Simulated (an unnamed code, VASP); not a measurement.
**ZrO2 (Cubic zirconia): VASP beside the unnamed code**

One calculation is typed for both programs; each brings its own data sets. How far apart do they land? The cell is taken from a series of runs on this material, whose earlier steps may have relaxed, scaled, displaced or heated it; both programs get it as it stands.

Main program and level: unnamed code; plane waves, with VASP 6.6.1 beside it; LDA.

### Step 1. The structure

It takes space group I4/mmm (No. 139, tetragonal). Conventional cell: a = 3.661 Å, b = 3.661 Å, c = 4.971 Å, α = 90.00°, β = 90.00°, γ = 90.00°. Nearest to O lie 4 Zr at 2.21 Å. Nearest to Zr lie 8 O at 2.21 Å. Farther neighbours and most contacts between anions are not listed.

Coordinates:

```xyz
3
Lattice="0.0000 2.5886 2.4854 2.5886 0.0000 2.4854 2.5886 2.5886 0.0000" Properties=species:S:1:pos:R:3 pbc="T T T"
O     1.2943    1.2943    1.2427
O     3.8830    3.8830    3.7281
Zr    0.0000    0.0000    0.0000
```

### Step 2. VASP: zone-centre phonons, LDA, pair 1

Second derivatives magnify differences that forces hide, and they need a tight electronic threshold.

Lines of VASP's logs that name or quote its potential files are left out.

Input file INCAR:

```
SYSTEM = ZrO2
PREC = Accurate
ENCUT = 600
EDIFF = 1E-08
NELM = 120
ISMEAR = 0
SIGMA = 0.01
LREAL = .FALSE.
ALGO = Normal
GGA = PW92
NBANDS = 18
LASPH = .TRUE.
LORBIT = 11
LWAVE = .FALSE.
LCHARG = .FALSE.
ISIF = 2
IBRION = 8
LEPSILON = .TRUE.
GGA_COMPAT = .FALSE.
EFERMI = MIDGAP
KPAR = 2
```

Input file POSCAR:

```
ZrO2
1.0
    0.0000000000      2.5886339794      2.4854025015
    2.5886339794      0.0000000000      2.4854025015
    2.5886339794      2.5886339794      0.0000000000
O Zr
2 1
Direct
    0.2500000000      0.2500000000      0.2500000000
    0.7500000000      0.7500000000      0.7500000000
    0.0000000000      0.0000000000      0.0000000000
```

Input file KPOINTS:

```
Automatic mesh
0
Gamma
8 8 8
0 0 0
```

PAW data sets: O and Zr_sv (LDA family, release 64).

On the command line:

```
> mpirun -np 2 vasp_std
```

Numbers of over 12 decimals in the logs are rounded to 6 here.

The program printed:

```text
[banner, memory and clock lines left out]
running    2 mpi-ranks, on    1 nodes
 distrk:  each k-point on    1 cores,    2 groups
 distr:  one band on    1 cores,    1 groups

 POSCAR found type information on POSCAR O Zr
 POSCAR found :  2 types and       3 ions
|                                                                             |
|               ----> ADVICE to this user running VASP <----                  |
|                                                                             |
|     You enforced a specific xc type in the INCAR file but a different       |
|     [... a line on the potential file left out ...]
|     I HOPE YOU KNOW WHAT YOU ARE DOING!                                     |
|                                                                             |

 LDA part: xc-table for (Slater(with rela. corr.)+PW92), standard interpolation
 POSCAR, INCAR and KPOINTS ok, starting setup
 FFT: planning ... GRIDC
 FFT: planning ... GRID_SOFT
 FFT: planning ... GRID
 WAVECAR not read
 entering main loop
       N       E                     dE             d eps       ncg     rms          rms(c)
DAV:   1     0.200974859379E+03    0.20097E+03   -0.15686E+04  2124   0.153E+03
DAV:   2    -0.276382415918E+02   -0.22861E+03   -0.22251E+03  2664   0.376E+02
DAV:   3    -0.372033962708E+02   -0.95652E+01   -0.95266E+01  2854   0.748E+01
DAV:   4    -0.375362646083E+02   -0.33287E+00   -0.33261E+00  2998   0.103E+01
DAV:   5    -0.375412654948E+02   -0.50009E-02   -0.50005E-02  2662   0.126E+00    0.240E+01
DAV:   6    -0.314856778994E+02    0.60556E+01   -0.25801E+01  2210   0.409E+01    0.870E+00
DAV:   7    -0.313578437611E+02    0.12783E+00   -0.14342E+00  2818   0.881E+00    0.678E+00
DAV:   8    -0.312860557185E+02    0.71788E-01   -0.25461E-01  2182   0.464E+00    0.909E-01
DAV:   9    -0.312832678178E+02    0.27879E-02   -0.24418E-02  2632   0.123E+00    0.478E-01
DAV:  10    -0.312832972729E+02   -0.29455E-04   -0.38816E-03  2300   0.627E-01    0.217E-01
DAV:  11    -0.312832325623E+02    0.64711E-04   -0.90527E-04  2166   0.291E-01    0.868E-02
DAV:  12    -0.312832002705E+02    0.32292E-04   -0.16169E-04  2214   0.110E-01    0.159E-02
DAV:  13    -0.312831988221E+02    0.14484E-05   -0.52023E-06  2552   0.208E-02    0.267E-03
DAV:  14    -0.312831988026E+02    0.19421E-07   -0.39271E-07  2540   0.517E-03    0.357E-03
DAV:  15    -0.312831987844E+02    0.18249E-07   -0.51997E-08  2378   0.216E-03    0.495E-04
DAV:  16    -0.312831987839E+02    0.48340E-09   -0.43357E-09  1122   0.529E-04
   1 F= -.31283199E+02 E0= -.31283199E+02  d E =0.000000E+00
 Linear response reoptimize wavefunctions to high precision
DAV:   1    -0.312831987840E+02   -0.97771E-10   -0.16241E-09  1452   0.297E-04
DAV:   2    -0.312831987840E+02    0.30013E-10   -0.24308E-10  1074   0.986E-05
 Linear response G [H, r] |phi>, progress :
  Direction:   1
       N       E                     dE             d eps       ncg     rms
RMM:   1    -0.896334039034E+02   -0.89633E+02    0.70152E+02  4702   0.159E+02
RMM:   2    -0.913329646372E+02   -0.16996E+01   -0.18548E+01  3785   0.289E+01
RMM:   3    -0.929114632850E+02   -0.15785E+01   -0.94527E+00  4704   0.955E+00
RMM:   4    -0.931363213633E+02   -0.22486E+00   -0.14093E+00  4938   0.387E+00
RMM:   5    -0.931855984499E+02   -0.49277E-01   -0.26932E-01  4957   0.151E+00
RMM:   6    -0.931931924029E+02   -0.75940E-02   -0.62493E-02  4988   0.642E-01
RMM:   7    -0.931952996532E+02   -0.21073E-02    0.36311E-01  4791   0.251E-01
RMM:   8    -0.931951723439E+02    0.12731E-03    0.72354E-02  4853   0.120E-01
RMM:   9    -0.931954915290E+02   -0.31919E-03    0.54977E-02  4843   0.596E-02
RMM:  10    -0.931955194660E+02   -0.27937E-04    0.20986E-02  4817   0.316E-02
RMM:  11    -0.931954565442E+02    0.62922E-04    0.13488E-02  4796   0.168E-02
RMM:  12    -0.931954254223E+02    0.31122E-04    0.50211E-03  4685   0.921E-03
RMM:  13    -0.931954079563E+02    0.17466E-04    0.40161E-03  4511   0.515E-03
RMM:  14    -0.931953987214E+02    0.92348E-05    0.15672E-03  4285   0.295E-03
RMM:  15    -0.931953934574E+02    0.52640E-05    0.12144E-03  3976   0.172E-03
RMM:  16    -0.931953907975E+02    0.26599E-05    0.46096E-04  3649   0.102E-03
RMM:  17    -0.931953893393E+02    0.14582E-05    0.37326E-04  3328   0.628E-04
RMM:  18    -0.931953885806E+02    0.75866E-06    0.13476E-04  3099   0.398E-04
RMM:  19    -0.931953881402E+02    0.44042E-06    0.11717E-04  2928   0.267E-04
RMM:  20    -0.931953878916E+02    0.24862E-06    0.41506E-05  2730   0.189E-04
RMM:  21    -0.931953879821E+02   -0.90507E-07    0.36805E-05  2583   0.145E-04
RMM:  22    -0.931953879437E+02    0.38360E-07    0.12573E-05  2449   0.119E-04
RMM:  23    -0.931953879790E+02   -0.35254E-07    0.12095E-05  2356   0.105E-04
RMM:  24    -0.931953879615E+02    0.17534E-07    0.44464E-07  2258   0.950E-05
[...]
RMM:  10    -0.452124422984E+00   -0.13032E-04   -0.38062E-05  4929   0.528E-03    0.963E-04
RMM:  11    -0.452134770277E+00   -0.10347E-04   -0.21923E-05  4733   0.276E-03    0.300E-04
RMM:  12    -0.452135025087E+00   -0.25481E-06   -0.13231E-05  4854   0.146E-03    0.241E-05
RMM:  13    -0.452135087441E+00   -0.62354E-07   -0.76865E-06  4164   0.695E-04    0.647E-05
RMM:  14    -0.452135252037E+00   -0.16460E-06   -0.45293E-06  4252   0.370E-04    0.199E-05
[...]
RMM:   1    -0.370834634072E+00   -0.37083E+00    0.17043E-01  7536   0.349E+00
RMM:   2    -0.358309529258E+00    0.12525E-01   -0.11392E-02  6174   0.676E-01    0.190E-01
RMM:   3    -0.359714769864E+00   -0.14052E-02   -0.21261E-03  6700   0.237E-01    0.102E-01
RMM:   4    -0.361465356101E+00   -0.17506E-02   -0.75489E-04  6571   0.162E-01    0.213E-02
RMM:   5    -0.361561725753E+00   -0.96370E-04   -0.27219E-04  7776   0.562E-02    0.582E-03
RMM:   6    -0.361594733475E+00   -0.33008E-04   -0.36522E-05  8074   0.205E-02    0.353E-03
RMM:   7    -0.361579226577E+00    0.15507E-04   -0.77439E-06  7787   0.945E-03    0.105E-03
RMM:   8    -0.361590806707E+00   -0.11580E-04   -0.29735E-06  7983   0.440E-03    0.516E-04
RMM:   9    -0.361594824702E+00   -0.40180E-05    0.20672E-07  8382   0.216E-03    0.140E-04
RMM:  10    -0.361594755845E+00    0.68858E-07   -0.18022E-06  8420   0.100E-03    0.637E-05
RMM:  11    -0.361594270282E+00    0.48556E-06    0.26178E-07  8479   0.508E-04    0.318E-05
RMM:  12    -0.361594361513E+00   -0.91231E-07   -0.76319E-07  8441   0.260E-04    0.117E-05
RMM:  13    -0.361594484704E+00   -0.12319E-06    0.11927E-07  8569   0.138E-04    0.565E-06
RMM:  14    -0.361594487076E+00   -0.23719E-08   -0.13969E-07  8495   0.720E-05    0.342E-06
RMM:  15    -0.361594498851E+00   -0.11774E-07    0.17439E-08  8365   0.388E-05    0.170E-06
RMM:  16    -0.361594507088E+00   -0.82376E-08   -0.60395E-08  8204   0.214E-05    0.320E-07
 first order change of Fermi-energy   0.20679E-03
 force on displaced ion       1 direction 3 :   0.000   0.000 -11.078
 Born effective charge ion    1 direction 3 :   0.000   0.000  -2.785
 Linear response progress:
  Degree of freedom:   3/  4
       N       E                     dE             d eps       ncg     rms          rms(c)
RMM:   1    -0.709748234237E+00   -0.70975E+00    0.18505E+00  4229   0.121E+01
RMM:   2    -0.668893507529E+00    0.40855E-01   -0.10030E-01  5294   0.219E+00    0.198E-01
RMM:   3    -0.670458361153E+00   -0.15649E-02   -0.30063E-02  6140   0.646E-01    0.743E-02
RMM:   4    -0.672080097498E+00   -0.16217E-02   -0.89367E-03  7943   0.271E-01    0.455E-02
RMM:   5    -0.672402749995E+00   -0.32265E-03   -0.63283E-04  7865   0.947E-02    0.164E-02
RMM:   6    -0.672378305700E+00    0.24444E-04   -0.12284E-04  8063   0.423E-02    0.203E-03
RMM:   7    -0.672361721871E+00    0.16584E-04   -0.22776E-05  8326   0.189E-02    0.181E-03
RMM:   8    -0.672361406996E+00    0.31488E-06   -0.18130E-05  8187   0.953E-03    0.129E-03
RMM:   9    -0.672362696137E+00   -0.12891E-05   -0.12300E-05  8127   0.538E-03    0.424E-04
RMM:  10    -0.672363712210E+00   -0.10161E-05   -0.77188E-06  8539   0.312E-03    0.192E-04
RMM:  11    -0.672363583187E+00    0.12902E-06   -0.56290E-06  8512   0.195E-03    0.118E-04
RMM:  12    -0.672363994909E+00   -0.41172E-06   -0.42798E-06  8664   0.126E-03    0.128E-04
RMM:  13    -0.672362956258E+00    0.10387E-05   -0.30558E-06  8302   0.882E-04    0.167E-04
RMM:  14    -0.672364623255E+00   -0.16670E-05   -0.22973E-06  7853   0.714E-04    0.828E-05
[...]
RMM:  19    -0.672367969614E+00   -0.18887E-06   -0.50985E-07  8315   0.166E-04    0.639E-06
RMM:  20    -0.672368089380E+00   -0.11977E-06   -0.41202E-07  8232   0.126E-04    0.465E-06
RMM:  21    -0.672368144613E+00   -0.55233E-07   -0.28749E-07  8324   0.979E-05    0.610E-06
RMM:  22    -0.672368260797E+00   -0.11618E-06   -0.24504E-07  7629   0.788E-05    0.485E-06
RMM:  23    -0.672368357703E+00   -0.96905E-07   -0.17276E-07  7830   0.634E-05    0.323E-06
RMM:  24    -0.672368485074E+00   -0.12737E-06   -0.14756E-07  7415   0.521E-05    0.463E-07
RMM:  25    -0.672368528571E+00   -0.43497E-07   -0.10396E-07  7793   0.403E-05    0.265E-07
RMM:  26    -0.672368535525E+00   -0.69537E-08   -0.89504E-08  5686   0.317E-05    0.950E-07
 first order change of Fermi-energy   0.13465E-03
 force on displaced ion       3 direction 1 :  -3.704   0.000   0.000
 Born effective charge ion    3 direction 1 :   5.826   0.000   0.000
 Linear response progress:
  Degree of freedom:   4/  4
       N       E                     dE             d eps       ncg     rms          rms(c)
RMM:   1    -0.710681931399E+00   -0.71068E+00    0.17745E+00  2692   0.119E+01
RMM:   2    -0.671055879892E+00    0.39626E-01   -0.95107E-02  3284   0.210E+00    0.198E-01
RMM:   3    -0.672773263682E+00   -0.17174E-02   -0.29871E-02  3691   0.622E-01    0.741E-02
RMM:   4    -0.674457913480E+00   -0.16846E-02   -0.92047E-03  4691   0.268E-01    0.466E-02
RMM:   5    -0.674762344850E+00   -0.30443E-03   -0.56732E-04  4633   0.927E-02    0.115E-02
RMM:   6    -0.674743895246E+00    0.18450E-04   -0.13337E-04  4809   0.400E-02    0.281E-03
RMM:   7    -0.674727926017E+00    0.15969E-04   -0.24268E-05  4910   0.178E-02    0.159E-03
RMM:   8    -0.674727616754E+00    0.30926E-06   -0.93543E-06  4841   0.875E-03    0.121E-03
RMM:   9    -0.674728917721E+00   -0.13010E-05   -0.44536E-06  4780   0.503E-03    0.374E-04
RMM:  10    -0.674729417836E+00   -0.50012E-06    0.70208E-07  5076   0.294E-03    0.709E-05
RMM:  11    -0.674729282933E+00    0.13490E-06   -0.10768E-06  5161   0.181E-03    0.140E-04
RMM:  12    -0.674729738716E+00   -0.45578E-06   -0.19626E-07  5141   0.120E-03    0.143E-04
RMM:  13    -0.674729038406E+00    0.70031E-06   -0.30668E-07  4845   0.855E-04    0.153E-04
RMM:  14    -0.674730561822E+00   -0.15234E-05   -0.30391E-08  4653   0.715E-04    0.103E-04
[...]
RMM:  18    -0.674734013975E+00   -0.88654E-06    0.68272E-08  4548   0.236E-04    0.221E-05
RMM:  19    -0.674734124487E+00   -0.11051E-06    0.40948E-08  4990   0.174E-04    0.996E-06
RMM:  20    -0.674733963331E+00    0.16116E-06    0.66845E-08  4788   0.136E-04    0.851E-06
RMM:  21    -0.674734151063E+00   -0.18773E-06    0.41580E-08  4572   0.108E-04    0.635E-06
RMM:  22    -0.674734271087E+00   -0.12002E-06    0.38634E-08  4853   0.855E-05    0.471E-06
RMM:  23    -0.674734423417E+00   -0.15233E-06    0.29603E-08  4557   0.701E-05    0.171E-06
RMM:  24    -0.674734513535E+00   -0.90118E-07    0.27812E-08  4808   0.557E-05    0.336E-07
RMM:  25    -0.674734522034E+00   -0.84989E-08    0.21505E-08  4044   0.433E-05    0.113E-06
 first order change of Fermi-energy  -0.30176E-03
 force on displaced ion       3 direction 3 :   0.000   0.000  -3.942
 Born effective charge ion    3 direction 3 :   0.000   0.000   5.569
 Born effective charges drift removed
 Linear response finished
```

Hardware: 2 MPI ranks of AMD EPYC 9R45 (Zen 5), shared host.

[end of part 1 of 3]

[Lines on the potential files, build, host, timing and source positions are cut from VASP's logs without a mark.]

[Logs are printed without paths, hosts, clocks, repeated set-up lines and the standing remarks that a program may print on its own settings, such as how far it seeks lower states.]

[Hosts, paths, dates, database ids (printed as entryN), source tags and the programs' standing remarks are cut or masked in the printed files.]

[VASP runs that did not converge can be left out without a line of their own.]
